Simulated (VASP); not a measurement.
# Cu2Te (P6/mmm) in VASP: notebook, part 3 of 3

VASP 6.6.1. The steps go on from the part before.

### 6 Relaxation of cell and atoms, LDA

This run uses another cell than the first one, of 22.79 Å³/atom.

INCAR reads:

```
PREC = Accurate
ENCUT = 600
EDIFF = 1E-6
ISMEAR = 0
SIGMA = 0.15
LREAL = False
LASPH = True
NELM = 60
ALGO = Normal
ISIF = 3
LWAVE = False
LCHARG = False
GGA = CA
IBRION = 2
NSW = 80
EDIFFG = -0.01
```

KPOINTS reads:

```
Automatic mesh
0
Gamma
  7 7 3
```

POSCAR reads:

```
Cu2Te
1.0
    4.3040140000      0.0000000000      0.0000000000
   -2.1520070000      3.7273860000      0.0000000000
    0.0000000000      0.0000000000      8.5234770000
Cu Te
4 2
Direct
    0.6666666667      0.3333333333      0.1519540000
    0.3333333333      0.6666666667      0.1519540000
    0.3333333333      0.6666666667      0.8480460000
    0.6666666667      0.3333333333      0.8480460000
    0.0000000000      0.0000000000      0.2661880000
    0.0000000000      0.0000000000      0.7338120000
```

Potentials or basis: VASP PAW LDA potentials, release 64 (Cu, Te).

On the command line:

```bash
> cat potpaw_LDA.64/Cu/POTCAR potpaw_LDA.64/Te/POTCAR > POTCAR
> mpirun -np 1 vasp_std > vasp.out
```

OUTCAR:

```text
PREC = Accurate
   ENCUT = 600
   EDIFF = 1E-6
   ISMEAR = 0
   LREAL = False
   LASPH = True
   NELM = 60
   ISIF = 3
   GGA = CA
   IBRION = 2
   NSW = 80
   EDIFFG = -0.01

 ion  position               nearest neighbor table
   1  0.667  0.333  0.152-   2 2.48   2 2.48   2 2.48   4 2.59   5 2.67   5 2.67   5 2.67
   2  0.333  0.667  0.152-   1 2.48   1 2.48   1 2.48   3 2.59   5 2.67   5 2.67   5 2.67
   3  0.333  0.667  0.848-   4 2.48   4 2.48   4 2.48   2 2.59   6 2.67   6 2.67   6 2.67
   4  0.667  0.333  0.848-   3 2.48   3 2.48   3 2.48   1 2.59   6 2.67   6 2.67   6 2.67
   5  0.000  0.000  0.266-   1 2.67   2 2.67   1 2.67   2 2.67   1 2.67   2 2.67
   6  0.000  0.000  0.734-   3 2.67   4 2.67   4 2.67   3 2.67   4 2.67   3 2.67

  LATTYP: Found a hexagonal cell.
 ALAT       =     4.3040140000
 C/A-ratio  =     1.9803553148

  Lattice vectors:

 A1 = (   4.3040140000,   0.0000000000,   0.0000000000)
 A2 = (  -2.1520070000,   3.7273860000,   0.0000000000)
[... 878 lines left out ...]
[... ionic steps 4 to 13 ...]

--------------------------------------- Ionic step       14  -------------------------------------------

 number of electron      55.9999998 magnetization

------------------------ aborting loop because EDIFF is reached ----------------------------------------
[... 75 lines left out ...]
--------------------------------------- Ionic step       16  -------------------------------------------

 number of electron      56.0000000 magnetization

 Free energy of the ion-electron system (eV)
  ---------------------------------------------------
  ext. energy  EPLUGINS =         0.00000000
  ---------------------------------------------------
  free energy    TOTEN  =       -25.55343978 eV

  energy without entropy =      -25.52438325  energy(sigma->0) =      -25.53891151

 E-fermi :   5.5898     XC(G=0): -10.1881

 val. band max:        5.5807123840   @ k =   0.4286   0.1429   0.3333
 cond. band min:       5.6549230254   @ k =   0.2857   0.1429   0.0000
 fundamental gap:      0.0742106415
 Fermi energy:         5.5897596235

 k-point     1 :       0.0000    0.0000    0.0000
  band No.  band energies     occupation
      1      -7.2802      2.00000
      2      -6.9067      2.00000
      3      -0.3200      2.00000
      4       0.9214      2.00000
      5       0.9214      2.00000
      6       1.0793      2.00000
[... 598 lines left out ...]
  FREE ENERGIE OF THE ION-ELECTRON SYSTEM (eV)
  ---------------------------------------------------
  free  energy   TOTEN  =       -25.5534397781 eV

  energy  without entropy=      -25.5243832498  energy(sigma->0) =      -25.53891151

 reached required accuracy - stopping structural energy minimisation
```

Run time: 9.4 min. Hardware: 1 thread of Intel Xeon 6975P-C (Granite Rapids), shared host; peak memory 0.3 GiB.

Results:

```
Free energy                           : -25.5534 eV
Relaxed volume                        : 20.92 Å³/atom
Relaxed cell                          : a = 4.161 Å, b = 4.161 Å, c = 8.371 Å, α = 90.00°, β = 90.00°, γ = 120.00°
Space group after relaxing (to 0.1 Å) : P6/mmm (No. 191)
Energy gained by relaxing             : 36.5 meV/atom
Ionic steps                           : 16
Pressure after relaxing               : 0.0 GPa
Largest force after relaxing          : 0.010 eV/Å
Band gap on the k mesh                : zero (bands 28 and 29 overlap by 1.11 eV)
```

Forces in eV/Å, atoms in the order of the input:
```
Cu   0.000  0.000 -0.010
Cu   0.000  0.000 -0.010
Cu   0.000  0.000  0.010
Cu   0.000  0.000  0.010
Te   0.000  0.000  0.003
Te   0.000  0.000 -0.003
```

The path:
| step | energy change (eV) | largest force (eV/Å) | pressure (GPa) | volume (Å³) |
| --- | --- | --- | --- | --- |
| 1 | 0.0000 | 0.4304 | -5.40 | 136.74 |
| 2 | -0.1068 | 0.5926 | 4.23 | 122.06 |
| 3 | -0.1917 | 0.2383 | -0.25 | 127.54 |
| 4 | -0.1917 | 0.2426 | -0.08 | 127.36 |
| 5 | -0.2049 | 0.1746 | -0.12 | 126.55 |
| 6 | -0.2110 | 0.1200 | 0.44 | 124.54 |
| 7 | -0.2138 | 0.1272 | 0.31 | 125.29 |
| 8 | -0.2167 | 0.0253 | -0.30 | 126.00 |
| 9 | -0.2168 | 0.0082 | -0.44 | 126.13 |
| 10 | -0.2187 | 0.0109 | -0.13 | 125.91 |
| 11 | -0.2191 | 0.0127 | -0.09 | 125.79 |
| 12 | -0.2191 | 0.0135 | -0.14 | 125.74 |
| 13 | -0.2191 | 0.0140 | -0.10 | 125.71 |
| 14 | -0.2191 | 0.0137 | -0.13 | 125.72 |
| 15 | -0.2192 | 0.0104 | 0.01 | 125.52 |
| 16 | -0.2192 | 0.0099 | -0.01 | 125.51 |

Final structure:
```cif
data_structure
_symmetry_space_group_name_H-M 'P 1'
_symmetry_Int_Tables_number 1
_cell_length_a 4.1609
_cell_length_b 4.1609
_cell_length_c 8.3710
_cell_angle_alpha 90.000
_cell_angle_beta 90.000
_cell_angle_gamma 120.000
_cell_volume 125.51
loop_
_atom_site_label
_atom_site_type_symbol
_atom_site_fract_x
_atom_site_fract_y
_atom_site_fract_z
_atom_site_occupancy
Cu1 Cu 0.66667 0.33333 0.14704 1
Cu2 Cu 0.33333 0.66667 0.14704 1
Cu3 Cu 0.33333 0.66667 0.85296 1
Cu4 Cu 0.66667 0.33333 0.85296 1
Te1 Te 0.00000 0.00000 0.26883 1
Te2 Te 0.00000 0.00000 0.73117 1
```

Levels at points of the mesh, in eV from the Fermi level:
```tsv
k point	band 24	band 25	band 26	band 27	band 28	band 29	band 30	band 31	band 32	band 33
(0.00, 0.00, 0.00)	-0.71	-0.12	0.48	0.48	0.73	0.73	2.00	2.15	2.99	2.99
```

Caveat: spin-orbit coupling is left out, which moves the levels of the heavy elements.

### 7 Relaxation of cell and atoms, PBEsol

This run uses another cell than the first one, of 22.79 Å³/atom.

INCAR reads:

```
SYSTEM = Cu2Te
  ALGO = Normal
  EDIFF = 1E-6
  EDIFFG = -0.01
  ENCUT = 600
  GGA = PS
  IBRION = 2
  ISIF = 3
  ISMEAR = 0
  LASPH = .TRUE.
  LCHARG = .FALSE.
  LREAL = .FALSE.
  LWAVE = .FALSE.
  NELM = 80
  NSW = 80
  PREC = Accurate
  SIGMA = 0.15
```

KPOINTS reads:

```
k-points
0
G
  7 7 3
  0 0 0
```

POSCAR is that of step 6.

Potentials or basis: VASP PAW PBE potentials, release 64 (Cu, Te).

On the command line:

```bash
> cat potpaw_PBE.64/Cu/POTCAR potpaw_PBE.64/Te/POTCAR > POTCAR
> mpirun -np 1 vasp_std > vasp.out
```

It took 18 min on 1 thread of Intel Xeon 6975P-C (Granite Rapids), shared host; peak memory 0.34 GiB.

It converged, with:

- Free energy: -23.4944 eV
- Relaxed volume: 21.92 Å³/atom
- Relaxed cell: a = 4.217 Å, b = 4.217 Å, c = 8.542 Å, α = 90.00°, β = 90.00°, γ = 120.00°
- Space group after relaxing (to 0.1 Å): P6/mmm (No. 191)
- Energy gained by relaxing: 12.3 meV/atom
- Ionic steps: 28
- Pressure after relaxing: 0.0 GPa
- Largest force after relaxing: 0.010 eV/Å
- Band gap on the k mesh: zero (bands 28 and 29 overlap by 0.93 eV)

Forces on the atoms (eV/Å):
```
Cu   0.000  0.000 -0.008
Cu   0.000  0.000 -0.008
Cu   0.000  0.000  0.008
Cu   0.000  0.000  0.008
Te   0.000  0.000 -0.010
Te   0.000  0.000  0.010
```

The path:
| step | energy change (eV) | largest force (eV/Å) | pressure (GPa) | volume (Å³) |
| --- | --- | --- | --- | --- |
| 1 | 0.0000 | 0.2491 | -2.91 | 136.74 |
| 2 | -0.0406 | 0.2697 | 1.73 | 128.70 |
| 3 | -0.0602 | 0.1568 | -0.07 | 131.48 |
| 4 | -0.0647 | 0.1223 | 0.01 | 131.12 |
| 5 | -0.0696 | 0.0324 | 0.18 | 130.02 |
| 6 | -0.0698 | 0.0369 | 0.17 | 130.21 |
| 7 | -0.0716 | 0.0138 | -0.04 | 130.64 |
| 8 | -0.0715 | 0.0828 | -0.28 | 131.25 |
| 9 | -0.0719 | 0.0557 | -0.20 | 131.01 |
| 10 | -0.0719 | 0.0279 | 0.16 | 130.57 |
| 11 | -0.0724 | 0.0426 | -0.04 | 130.79 |
| 12 | -0.0724 | 0.0415 | 0.02 | 130.77 |
| 13 | -0.0724 | 0.0407 | 0.03 | 130.78 |
| 14 | -0.0724 | 0.0413 | 0.03 | 130.78 |
| 15 | -0.0726 | 0.0339 | -0.08 | 130.82 |
| 16 | -0.0729 | 0.0249 | -0.02 | 130.86 |
| 17 | -0.0731 | 0.0062 | 0.16 | 130.95 |
| 18 | -0.0733 | 0.0106 | 0.21 | 131.14 |
| 19 | -0.0735 | 0.0250 | -0.16 | 131.72 |
| 20 | -0.0735 | 0.0224 | -0.18 | 131.62 |
| 21 | -0.0734 | 0.0166 | 0.00 | 131.38 |
| 22 | -0.0735 | 0.0191 | 0.04 | 131.48 |
| 23 | -0.0735 | 0.0211 | -0.01 | 131.56 |
| 24 | -0.0735 | 0.0213 | 0.01 | 131.59 |
| 25 | -0.0735 | 0.0218 | -0.02 | 131.60 |
| 26 | -0.0736 | 0.0151 | -0.04 | 131.57 |
| 27 | -0.0737 | 0.0101 | 0.02 | 131.54 |
| 28 | -0.0737 | 0.0098 | 0.04 | 131.53 |

Final structure:
```yaml
crystal:
  lattice:
    - [4.21660, 0.00000, 0.00000]
    - [-2.10830, 3.65169, 0.00000]
    - [0.00000, 0.00000, 8.54227]
  atoms:
    - { symbol: Cu, position: [0.66667, 0.33333, 0.14683] }
    - { symbol: Cu, position: [0.33333, 0.66667, 0.14683] }
    - { symbol: Cu, position: [0.33333, 0.66667, 0.85317] }
    - { symbol: Cu, position: [0.66667, 0.33333, 0.85317] }
    - { symbol: Te, position: [0.00000, 0.00000, 0.26505] }
    - { symbol: Te, position: [0.00000, 0.00000, 0.73495] }
```

Levels at points of the mesh, in eV from the Fermi level:
```csv
k point,band 26,band 27,band 28,band 29,band 30,band 31
"(0.00, 0.00, 0.00)",0.40,0.40,0.61,0.61,1.77,2.07
```

Caveat: the PAW data sets were made with another functional, which shifts forces and pressure a little; spin-orbit coupling is left out, which moves the levels of the heavy elements; this functional lacks dispersion, which binds the layers, so the pressure and a relaxed spacing across them are unreliable.

### 8 Summary

| task | level | potentials or basis | cell | cutoff (eV) | gap on the mesh (eV) | pressure (GPa) | relaxed volume (Å³/atom) | largest force (eV/Å) |
| --- | --- | --- | --- | --- | --- | --- | --- | --- |
| single point | BLYP+D3(BJ) | VASP PAW PBE potentials, release 64 (Cu, Te) | a = 4.201, b = 4.201, c = 8.001 Å, angles 90.0, 90.0, 120.0°, 6 atoms, atomic positions A | 520 | none | 0.3 | - | 0.04 |
| single point | LDA | VASP PAW LDA potentials, release 64 (Cu, Te) | a = 4.153, b = 4.153, c = 8.374 Å, angles 90.0, 90.0, 120.0°, 6 atoms, atomic positions B | 520 | none | 0.4 | - | 0.01 |
| single point | PBEsol | VASP PAW PBE potentials, release 64 (Cu, Te) | a = 4.210, b = 4.210, c = 8.604 Å, angles 90.0, 90.0, 120.0°, 6 atoms, atomic positions C | 520 | none | 0.3 | - | 0.02 |
| relaxation of cell and atoms | BLYP+D3(BJ) | VASP PAW PBE potentials, release 64 (Cu, Te) | relaxed from a = 4.304, b = 4.304, c = 8.523 Å, angles 90.0, 90.0, 120.0°, 6 atoms, atomic positions D | 600 | none | 0.0 | 19.93 | 0.01 |
| relaxation of cell and atoms | LDA | VASP PAW LDA potentials, release 64 (Cu, Te) | relaxed from a = 4.304, b = 4.304, c = 8.523 Å, angles 90.0, 90.0, 120.0°, 6 atoms, atomic positions D | 600 | none | 0.0 | 20.92 | 0.01 |
| relaxation of cell and atoms | PBEsol | VASP PAW PBE potentials, release 64 (Cu, Te) | relaxed from a = 4.304, b = 4.304, c = 8.523 Å, angles 90.0, 90.0, 120.0°, 6 atoms, atomic positions D | 600 | none | 0.0 | 21.92 | 0.01 |

Alike in all rows: no spin polarisation; k mesh 7 × 7 × 3; smearing gaussian 0.15 eV.

Caveats: spin-orbit coupling is left out, which moves the levels of the heavy elements; the PAW data sets were made with another functional, which shifts forces and pressure a little (at least some runs); this functional lacks dispersion, which binds the layers, so the pressure and a relaxed spacing across them are unreliable (at least some runs).

Absolute energies hang on the potentials; compare differences alone.
